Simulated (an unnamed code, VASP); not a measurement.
# Cross-check of Si2Ni between VASP and the unnamed code

Wanted: the spread between two codes on one cell, functional and k mesh. Of the first pair: The structure shown is the start of the unnamed-code relaxation below; VASP solves that cell, so the two are compared at the walk's first step.

Main program and level: unnamed code; plane waves, with VASP 6.6.1 beside it; PBEsol.

## 1. The structure

The structure is trigonal, space group R-3m (No. 166). Conventional cell: a = 3.659 Å, b = 3.659 Å, c = 9.598 Å, α = 90.00°, β = 90.00°, γ = 120.00°. Nearest to Si lie 4 Ni at 2.28 to 2.35 Å. Ni has 8 Si at 2.28 to 2.35 Å nearest. Farther neighbours are not listed.

## 2. The unnamed code: relaxation, PBEsol

The unnamed code runs on its PAW soft_1 files.

The two programs are compared at the cell with which this relaxation starts, whose forces are those of its first step.

The input, input.yaml:

```yaml
crystal:
  lattice:
    - [0.1223806007, 2.7093825506, 2.7093825506]
    - [2.7093825506, 0.1223806007, 2.7093825506]
    - [2.7093825506, 2.7093825506, 0.1223806007]
  atoms:
    - { symbol: Si, position: [0.2450616316, 0.2450616316, 0.2450616316] }
    - { symbol: Si, position: [0.7549383684, 0.7549383684, 0.7549383684] }
    - { symbol: Ni, position: [0.0, 0.0, 0.0] }
  conventional_axes: [[-1, 1, 0], [0, -1, 1], [1, 1, 1]]
kpoints:
  mp_grid: { grid: [16, 16, 16] }
hamiltonian:
  xc: pbesol
  pseudopotentials: { kind: paw, paw: { folder: soft_1 }, xc_functional: pbe }
scf:
  occupations: { method: methfessel_paxton, width: 0.2 }
output:
  forces: true
  stress: true
  eigenvalues: true
relax:
  adjacent_minimum: "off"
  f_tol: 0.001
  max_steps: 60
  cell: { stress_tol: 0.01, fix: [a, b, gamma] }
```

Run with:

```bash
$ dft run input.yaml --threads 4 --pin off --max-ram 10240MiB --backend cpu --events-out ev --progress --plain --runs-dir out
```

Numbers of over 12 decimals in the logs are rounded to 6 here.

The program printed:

```text
Engine: dft, x86_64-unknown-linux-gnu
Pseudopotentials: kind: paw
Pseudopotential: Si, paw, valence charge 4, recommended cutoff 420 eV (normal), soft_1/Si.paw
Pseudopotential: Ni, paw, valence charge 18, recommended cutoff 420 eV (normal), soft_1/Ni.paw
Functional definition: PBEsol
  exchange = pbesol_x
  correlation = pbesol_c
Crystal: 3 atoms, lattice volume = 37.085 Å³
Basis set: ecut = 420 eV, 725 PW (Γ), exchange–correlation on 54×54×54 points (8 copies of the dense FFT grid, shifted against one another)
Bands: 17, of which v1, the nominal top of the filled ones, is band 13 counted from 1 (12 counted from 0)
Symmetry: 12 space group operations
Space group: R-3m (ITA 166), of the structure as read, at distance tolerance 3.3e-5 Å
k-points: 417 of 4096
Non-local potential: Si, projectors of the file, l = 0: 2, l = 1: 2, l = 2: 1
Non-local potential: Ni, projectors of the file, l = 0: 3, l = 1: 2, l = 2: 3, l = 3: 1
PAW form: soft (Blöchl's): semilocal exchange-correlation on the pseudo side does not see the compensation charge
PAW frozen core: Si, regenerated for the run's functional, and the local potential with it (the file was generated under x = pbe(κ = 0.804, μ = 0.219515), c = pbe(β = 0.066725))
PAW frozen core: Ni, regenerated for the run's functional, and the local potential with it (the file was generated under x = pbe(κ = 0.804, μ = 0.219515), c = pbe(β = 0.066725))
PAW one-centre angular grid: Si, 110 points (default); XC on 64 Gauss nodes
PAW one-centre angular grid: Ni, 590 points (default); XC on 64 Gauss nodes
Initial density: superposition of atomic densities (chi_scale 0.1, normalization cell, long waves kept (reshape's long-wave potential 0.00 eV rms))
Initial wavefunctions: pseudopotential atomic-orbital guess
Functional: x = pbesol(κ = 0.804, μ = 0.123457), c = pbesol(β = 0.046)
SCF iter   1: F=—  HF=-7050.012206 eV  |F-HF|=—  |Δ(HF+E_count)|=         —  Δρ=7.84e-2  dr2=3.18e0  ethr=3.10e-3  ⟨swp⟩=5.2  Hψ=36115  notcnv=0
preconditioner: auto → Kerker (q_TF=auto, 2.572 Å⁻¹)  [metal: Δε(μ)=0.029 eV  Ē_g=9.247 eV  σ=0.200 eV  W_gap=0.12  n_scr=14 (ndim 8)  ℏωp=25.9 eV  f_vac=0.000  D(μ)=0.72/eV (n_scr^D=0)]
SCF iter   2: F=—  HF=-7049.546262 eV  |F-HF|=—  |Δ(HF+E_count)|=   4.66e-1  S|Δr|=    0.00e0  Δρ=4.03e-2  dr2=1.03e0  ethr=3.10e-3  ⟨swp⟩=2.0  Hψ=11987  notcnv=0  defer=14
SCF iter   3: F=—  HF=-7049.232408 eV  |F-HF|=—  |Δ(HF+E_count)|=   3.14e-1  S|Δr|=    0.00e0  Δρ=2.22e-2  dr2=1.84e-1  ethr=3.10e-3  ⟨swp⟩=2.7  Hψ=13373  notcnv=0  defer=14
SCF iter   4: F=—  HF=-7049.203692 eV  |F-HF|=—  |Δ(HF+E_count)|=   2.87e-2  S|Δr|=    0.00e0  Δρ=8.46e-3  dr2=2.00e-2  ethr=7.08e-4  ⟨swp⟩=2.0  Hψ=11817  notcnv=0  defer=13
SCF iter   5: F=—  HF=-7049.203621 eV  |F-HF|=—  |Δ(HF+E_count)|=   7.08e-5  S|Δr|=    0.00e0  Δρ=3.17e-3  dr2=3.54e-3  ethr=7.68e-5  ⟨swp⟩=2.0  Hψ=10581  notcnv=0  defer=13
SCF iter   6: F=—  HF=-7049.203584 eV  |F-HF|=—  |Δ(HF+E_count)|=   3.65e-5  S|Δr|=    0.00e0  Δρ=1.61e-3  dr2=9.08e-4  ethr=1.36e-5  ⟨swp⟩=1.0  Hψ=7076  notcnv=0  defer=13
SCF iter   7: F=—  HF=-7049.203542 eV  |F-HF|=—  |Δ(HF+E_count)|=   4.23e-5  S|Δr|=    0.00e0  Δρ=1.49e-4  dr2=1.14e-5  ethr=3.49e-6  ⟨swp⟩=1.1  Hψ=7360  notcnv=0  defer=13
SCF iter   8: F=—  HF=-7049.203550 eV  |F-HF|=—  |Δ(HF+E_count)|=   8.21e-6  S|Δr|=    0.00e0  Δρ=3.35e-5  dr2=3.47e-7  ethr=4.40e-8  ⟨swp⟩=2.1  Hψ=10776  notcnv=0  defer=13
SCF iter   9: F=-7049.203550 eV  HF=-7049.203550 eV  |F-HF|=9.40e-10  |Δ(HF+E_count)|=   4.14e-8  S|Δr|=    0.00e0  Δρ=4.52e-6  dr2=4.65e-9  ethr=3.85e-10  ⟨swp⟩=5.4  Hψ=34158  notcnv=0
SCF 1 converged in 9 iterations: F = -7049.203550 eV  dr2 = 4.65e-9
  greatest PAW one-centre occupation: 1.000 electrons in one spin orbital (limit 2), on the Ni atom at site 2 (counted from 0), in its partial waves of l = 1
relax step   1: F+E_penalty+E_count = -7049.20355031 eV  Δ(F+E_penalty+E_count) = +0.000e0 eV  max|allowed force component| = 6.243e-2 eV/Å  Δτ_max = 0.0000 Å  P = +10.182 GPa  Ω = 37.085 Å³  fix = [a, b, gamma]  reactions: a +14.171, b +14.171 GPa  (9 SCF iters, dr2 threshold 1.00e-7 eV, accepted)
[...]
relax step   2: F+E_penalty+E_count = -7049.20633007 eV  Δ(F+E_penalty+E_count) = -2.780e-3 eV  max|allowed force component| = 4.690e-2 eV/Å  Δτ_max = 0.0056 Å  P = +9.313 GPa  Ω = 37.250 Å³  energy of the carried Pulay correction = -4.108e-5 eV  fix = [a, b, gamma]  reactions: a +13.364, b +13.364 GPa  (5 SCF iters, dr2 threshold 3.00e-7 eV, accepted)
[...]
relax step   3: F+E_penalty+E_count = -7049.20821917 eV  Δ(F+E_penalty+E_count) = -1.889e-3 eV  max|allowed force component| = 1.233e-3 eV/Å  Δτ_max = 0.0122 Å  P = +8.047 GPa  Ω = 37.494 Å³  energy of the carried Pulay correction = -1.014e-4 eV  fix = [a, b, gamma]  reactions: a +12.041, b +12.041 GPa  (6 SCF iters, dr2 threshold 3.00e-7 eV, accepted)
[...]
relax step   4: F+E_penalty+E_count = -7049.20821955 eV  Δ(F+E_penalty+E_count) = -3.795e-7 eV  max|allowed force component| = 2.205e-4 eV/Å  Δτ_max = 0.0004 Å  P = +7.993 GPa  Ω = 37.504 Å³  energy of the carried Pulay correction = -1.040e-4 eV  fix = [a, b, gamma]  reactions: a +11.989, b +11.989 GPa  (5 SCF iters, dr2 threshold 8.77e-9 eV, accepted)
[...]
relax step   5: F+E_penalty+E_count = -7049.20832339 eV  Δ(F+E_penalty+E_count) = -1.038e-4 eV  max|allowed force component| = 2.209e-4 eV/Å  Δτ_max = 0.0000 Å  P = +7.994 GPa  Ω = 37.504 Å³  fix = [a, b, gamma]  reactions: a +11.989, b +11.989 GPa  stress off target by 3.20e-3 GPa on what of the cell is left free  SCF on the basis re-selected at this cell (its energy is not comparable with the rows above)  (7 SCF iters)
basis re-selected at this cell: Δ(F+E_penalty+E_count) = -1.038e-4 eV, ΔP = +0.001 GPa vs the last step (what re-selecting the basis moved, of the pressure what is left beyond the Pulay correction that the steps carried, after the strain that the cell walked since its last selection, with what the two solves' SCF thresholds leave and, on support functions, any second-order correction that the steps lacked; it is no m [...]
SCF converged after 7 iterations
Stability not checked: this state was not tested for a lower state beside it, because cold or Methfessel-Paxton smearing, or corrected tetrahedra, fill the levels in a way that the test cannot read (fill_not_monotonic; see scf.lower_state_search)
Free energy (F): -7049.208323 eV
Harris-Foulkes:  -7049.208323 eV  (|F-HF|=1.82e-12)
Internal energy: -7049.208420 eV  (E = F + TS)
E sigma→0 (E₀):  -7049.208348 eV
Entropy (-TS):   0.000097 eV (0.032 meV/atom)
Fermi energy:    13.964679 eV
--- Per-component energies (eV) ---
  E_band       = -330.100418
  E_kinetic    = 433.140444
  E_local      = -4137.876757  (includes V_loc(G=0)·N_el)
  E_nonlocal   = -74.989970
  E_hartree    = 2146.637059
  E_xc         = -229.832904
  E_vxc        = -248.770870  (∫ρ·V_xc dr)
  E_paw        = -2614.402702  (= ΣΔE_a)
  E_vpaw       = -594.878206  (= ΣTr[D̂ρ^β])
  E_aug_tail   = 0.000836  (compensation charges beyond the density's cutoff)
  E_ewald      = -2572.144837
  E_core_change = 0.260411  (= ΣΔE_core)
  E_smearing   = 0.000097  (= −TS)
  E_closure    = -0.000000  (closes the sum)
  Σ components = -7049.208323   (vs F -7049.208323, Δ=0.00e0)
--- Forces (eV/Å), atoms counted from 1 ---
  atom   1  Si    -0.00022092    -0.00022092    -0.00022092
  atom   2  Si     0.00022092     0.00022092     0.00022092
  atom   3  Ni     0.00000000     0.00000000     0.00000000
  max |Σ_I F_I| component: 6.94e-18 eV/Å
--- Stress (GPa, compression-positive) ---
        7.993869      -3.995335      -3.995335
       -3.995335       7.993869      -3.995335
       -3.995335      -3.995335       7.993869
  P = ⅓ Tr σ = 7.9939 GPa (79.939 kbar)
--- Band table (eV; the first three rows and the last of 417) ---
  k-point 0: bands = [... 9 lower, 10.2306, 13.5069, 15.2153, 15.8392, 16.0394, 16.0394, 16.7284, 16.7284]
  k-point 1: bands = [... 9 lower, 10.2203, 13.5278, 14.8041, 15.1299, 15.7143, 16.3577, 17.0425, 17.5512]
  k-point 2: bands = [... 9 lower, 10.1964, 13.4194, 13.6686, 15.0458, 15.2261, 16.6515, 17.1315, 17.9764]
  k-point 416: bands = [... 9 lower, 10.3558, 10.3558, 12.7727, 12.7727, 16.4637, 16.4637, 16.7908, 17.4394]
--- Relaxed structure (4 steps of the walk, 4 accepted, 1 SCFs on fresh bases) ---
  F+E_penalty+E_count = -7049.20832339 eV   max|allowed force component| = 2.209e-4 eV/Å   (the final SCF, on the basis selected at the relaxed cell)
  cell:  # Å, volume = 37.5043 Å³
    - [0.143288, 2.730290, 2.730290]
    - [2.730290, 0.143288, 2.730290]
    - [2.730290, 2.730290, 0.143288]
  atoms:
    - { symbol: Si, position: [0.243168, 0.243168, 0.243168] }
    - { symbol: Si, position: [0.756832, 0.756832, 0.756832] }
    - { symbol: Ni, position: [-1.477741956469135e-19, 0, 0] }
```

Elapsed: 48 s, on 4 threads of Intel Xeon at 2.50GHz (Skylake/Cascade Lake), shared host; peak memory 0.58 GiB.

Reading the cycles: dr2 is the Hartree energy of the density residual (eV), the measure of convergence; HF is the Harris–Foulkes estimate of the energy, which meets the free energy F at convergence.

## 3. VASP: single point, PBEsol, start cell, pair 1

The same cell, functional, mesh and smearing now go to VASP, with its own data sets.

Lines of VASP's logs that name or quote its potential files are left out.

The input, INCAR:

```
SYSTEM = Si2Ni
PREC = Accurate
ENCUT = 520
EDIFF = 1E-06
NELM = 120
ISMEAR = 1
SIGMA = 0.2
LREAL = .FALSE.
ALGO = Normal
GGA = PS
NBANDS = 15
LASPH = .TRUE.
LORBIT = 11
LWAVE = .FALSE.
LCHARG = .FALSE.
ISIF = 2
GGA_COMPAT = .FALSE.
KPAR = 2
```

The input, POSCAR:

```
Si2Ni
1.0
    0.1223810000      2.7093830000      2.7093830000
    2.7093830000      0.1223810000      2.7093830000
    2.7093830000      2.7093830000      0.1223810000
Si Ni
2 1
Direct
    0.2450617174      0.2450617174      0.2450617174
    0.7549382826      0.7549382826      0.7549382826
    0.0000000000      0.0000000000      0.0000000000
```

The input, KPOINTS:

```
Automatic mesh
0
Gamma
16 16 16
0 0 0
```

The projector-augmented-wave data sets are Si and Ni (PBE family, release 64).

Run with:

```bash
$ mpirun -np 2 vasp_std
```

The program printed:

```text
[banner, memory and clock lines left out]
running    2 mpi-ranks, on    1 nodes
 distrk:  each k-point on    1 cores,    2 groups
 distr:  one band on    1 cores,    1 groups

 POSCAR found type information on POSCAR SiNi
 POSCAR found :  2 types and       3 ions
|                                                                             |
|               ----> ADVICE to this user running VASP <----                  |
|                                                                             |
|     You enforced a specific xc type in the INCAR file but a different       |
|     [... a line on the potential file left out ...]
|     I HOPE YOU KNOW WHAT YOU ARE DOING!                                     |
|                                                                             |

 LDA part: xc-table for (Slater+PW92), standard interpolation
 POSCAR, INCAR and KPOINTS ok, starting setup
 FFT: planning ... GRIDC
 FFT: planning ... GRID_SOFT
 FFT: planning ... GRID
 WAVECAR not read
 entering main loop
       N       E                     dE             d eps       ncg     rms          rms(c)
DAV:   1     0.661291346641E+02    0.66129E+02   -0.79408E+03 12622   0.125E+03
DAV:   2    -0.175496184627E+02   -0.83679E+02   -0.77021E+02 13539   0.229E+02
DAV:   3    -0.211536825846E+02   -0.36041E+01   -0.35362E+01 16174   0.521E+01
DAV:   4    -0.212135729506E+02   -0.59890E-01   -0.59776E-01 14793   0.633E+00
DAV:   5    -0.212150441238E+02   -0.14712E-02   -0.14710E-02 16651   0.105E+00    0.178E+01
DAV:   6    -0.255680091912E+02   -0.43530E+01   -0.45476E+01 13582   0.165E+02    0.246E+01
DAV:   7    -0.189703517765E+02    0.65977E+01   -0.13959E+01 15705   0.103E+02    0.387E+00
DAV:   8    -0.189179657423E+02    0.52386E-01   -0.18281E+00 18453   0.211E+01    0.287E+00
DAV:   9    -0.188603379133E+02    0.57628E-01   -0.27983E-01 15356   0.108E+01    0.677E-01
DAV:  10    -0.188574276018E+02    0.29103E-02   -0.12118E-02 16949   0.237E+00    0.273E-01
DAV:  11    -0.188573125990E+02    0.11500E-03   -0.10915E-03 18975   0.297E-01    0.680E-02
DAV:  12    -0.188573298551E+02   -0.17256E-04   -0.43683E-05 16779   0.109E-01    0.250E-02
DAV:  13    -0.188573235363E+02    0.63188E-05   -0.14135E-05 16783   0.963E-02    0.480E-03
DAV:  14    -0.188573234203E+02    0.11597E-06   -0.13431E-06  9735   0.910E-03
   1 F= -.18857323E+02 E0= -.18857345E+02  d E =0.651176E-04
```

OUTCAR, selected parts (step 3):

```text
ion  position               nearest neighbor table
   1  0.245  0.245  0.245-   3 2.28   3 2.28   3 2.28   3 2.35   2 2.59   2 2.59   2 2.59   2 2.71
                             2 2.71   2 2.71
   2  0.755  0.755  0.755-   3 2.28   3 2.28   3 2.28   3 2.35   1 2.59   1 2.59   1 2.59   1 2.71
                             1 2.71   1 2.71
   3  0.000  0.000  0.000-   2 2.28   2 2.28   2 2.28   1 2.28   1 2.28   1 2.28   2 2.35   1 2.35

  LATTYP: Found a trigonal (rhomboedric) cell.
 ALAT       =     3.8336000822
 COS(alpha) =     0.5446137456

 Subroutine GETGRP returns: Found 12 space group operations
 (whereof 12 operations were pure point group operations)

The static configuration has the point symmetry D_3d.

 Found    417 irreducible k-points:

   k-points           NKPTS =    417   k-points in BZ     NKDIM =    417   number of bands    NBANDS=     15

   dimension x,y,z NGX =    30 NGY =   30 NGZ =   30
   dimension x,y,z NGXF=    60 NGYF=   60 NGZF=   60

   ENCUT  =  520.0 eV  38.22 Ry    6.18 a.u.   7.13  7.13  7.13*2*pi/ulx,y,z

   NELECT =      18.0000    total number of electrons

 k-points in reciprocal lattice and weights: Automatic mesh
   0.00000000  0.00000000  0.00000000       0.000
   0.06250000  0.00000000  0.00000000       0.001
   0.12500000  0.00000000  0.00000000       0.001
   0.18750000  0.00000000  0.00000000       0.001
   0.25000000  0.00000000  0.00000000       0.001
   0.31250000 -0.00000000 -0.00000000       0.001
   0.37500000  0.00000000  0.00000000       0.001
   0.43750000  0.00000000 -0.00000000       0.001
   0.50000000  0.00000000  0.00000000       0.001
[...]
-0.43750000  0.50000000  0.43750000       0.001
   0.50000000  0.50000000  0.50000000       0.000

 average (electrostatic) potential at core
       1 -78.7198       2 -78.7198       3 -81.4585

 E-fermi :  11.2955

 k-point     1 :       0.0000    0.0000    0.0000
  band No.  band energies     occupation
    ...
      3       5.7861      2.00000
      4       5.7861      2.00000
      5       7.4395      2.00000
      6       7.4395      2.00000
      7      11.0466      2.07080
      8      12.5822     -0.00000
      9      13.1616     -0.00000
     10      13.3281     -0.00000
     11      13.3281     -0.00000
     12      13.9179     -0.00000
    ...

 k-point     2 :       0.0625    0.0000    0.0000
  band No.  band energies     occupation
    ...
      3       5.6991      2.00000
      4       5.8036      2.00000
      5       7.4233      2.00000
      6       7.4285      2.00000
      7      11.0485      2.07088
      8      12.0991     -0.00000
      9      12.4669     -0.00000
     10      12.9655     -0.00000
     11      13.6603     -0.00000
     12      14.2783     -0.00000
    ...

 k-point     3 :       0.1250    0.0000    0.0000
  band No.  band energies     occupation
    ...
      4       5.8526      2.00000
      5       7.3815      2.00000
      6       7.4024      2.00000
      7      10.7013      2.00022
      8      11.1504      1.93695
      9      12.3668     -0.00000
     10      12.4503     -0.00000
     11      14.0131     -0.00000
     12      14.4512     -0.00000
     13      15.3447      0.00000
    ...

  Total        2.3794896      2.3794896      2.3794896     -0.9256554     -0.9256554     -0.9256554
  in kB      102.8019109    102.8019109    102.8019109    -39.9914108    -39.9914108    -39.9914108
  external PRESSURE =     102.8019109 kB  Pullay stress =       0.0000000 kB

  energy-cutoff  :      520.00
  volume of cell :       37.08
      direct lattice vectors                 reciprocal lattice vectors
     0.122381000  2.709383000  2.709383000    -0.197542534  0.189005293  0.189005293
     2.709383000  0.122381000  2.709383000     0.189005293 -0.197542534  0.189005293
     2.709383000  2.709383000  0.122381000     0.189005293  0.189005293 -0.197542534

 POSITION                                       TOTAL-FORCE (eV/Angst)
 -----------------------------------------------------------------------------------
      1.35792      1.35792      1.35792        -0.064455     -0.064455     -0.064455
      4.18322      4.18322      4.18322         0.064455      0.064455      0.064455
      0.00000      0.00000      0.00000         0.000000     -0.000000     -0.000000
 -----------------------------------------------------------------------------------
    total drift:                               -0.000000     -0.000000     -0.000000

  FREE ENERGIE OF THE ION-ELECTRON SYSTEM (eV)
  ---------------------------------------------------
  free  energy   TOTEN  =       -18.8573234203 eV

  energy  without entropy=      -18.8573885379  energy(sigma->0) =      -18.85734513

 total charge
# of ion       s       p       d       tot
------------------------------------------
    1        0.735   0.887   0.000   1.622
    2        0.735   0.887   0.000   1.622
    3        0.599   0.896   8.497   9.992
--------------------------------------------------
tot          2.069   2.670   8.497  13.236

[... 3 further parts left out ...]
```

The run ends at a pressure of 10.28 GPa, with forces up to 0.11 eV/Å.

## 4. Side by side

Known differences besides the potentials themselves: the data sets hold 26 valence electrons in the unnamed code (on its PAW soft_1 files) and 18 in VASP; the cutoff is 420 eV in the unnamed code and 520 eV in VASP; the unnamed code makes its cores anew for this functional, VASP keeps those of its PBE data sets. Total energies have different zeros and are not compared.

Forces (eV/Å; atoms numbered as in POSCAR):

```
atom         unnamed x, y, z            VASP x, y, z
 Si1  -0.062, -0.062, -0.062  -0.064, -0.064, -0.064
 Si2     0.062, 0.062, 0.062     0.064, 0.064, 0.064
 Ni3     0.000, 0.000, 0.000     0.000, 0.000, 0.000
```

The forces differ by 1.7 meV/Å r.m.s., which is 3.2 % of the r.m.s. force of 0.053 eV/Å (both taken over all components).

## 5. The unnamed code: relaxation, PBEsol

This run makes the geometry at which the two programs are then compared. The cell compared in this pair holds 37.50 Å³, against 37.08 Å³ for the pair before.

The structure compared here is the end of the unnamed-code relaxation.

This is the run of step 2 again, met here at its other cell.

(Continued in part 2 of 2.)

[Lines on the potential files, build, host, timing and source positions are cut from VASP's logs without a mark.]

[Logs are printed without paths, hosts, clocks, repeated set-up lines and the standing remarks that a program may print on its own settings, such as how far it seeks lower states.]

[Hosts, paths, dates, database ids (printed as entryN), source tags and the programs' standing remarks are cut or masked in the printed files.]

[VASP runs that did not converge can be left out without a line of their own.]
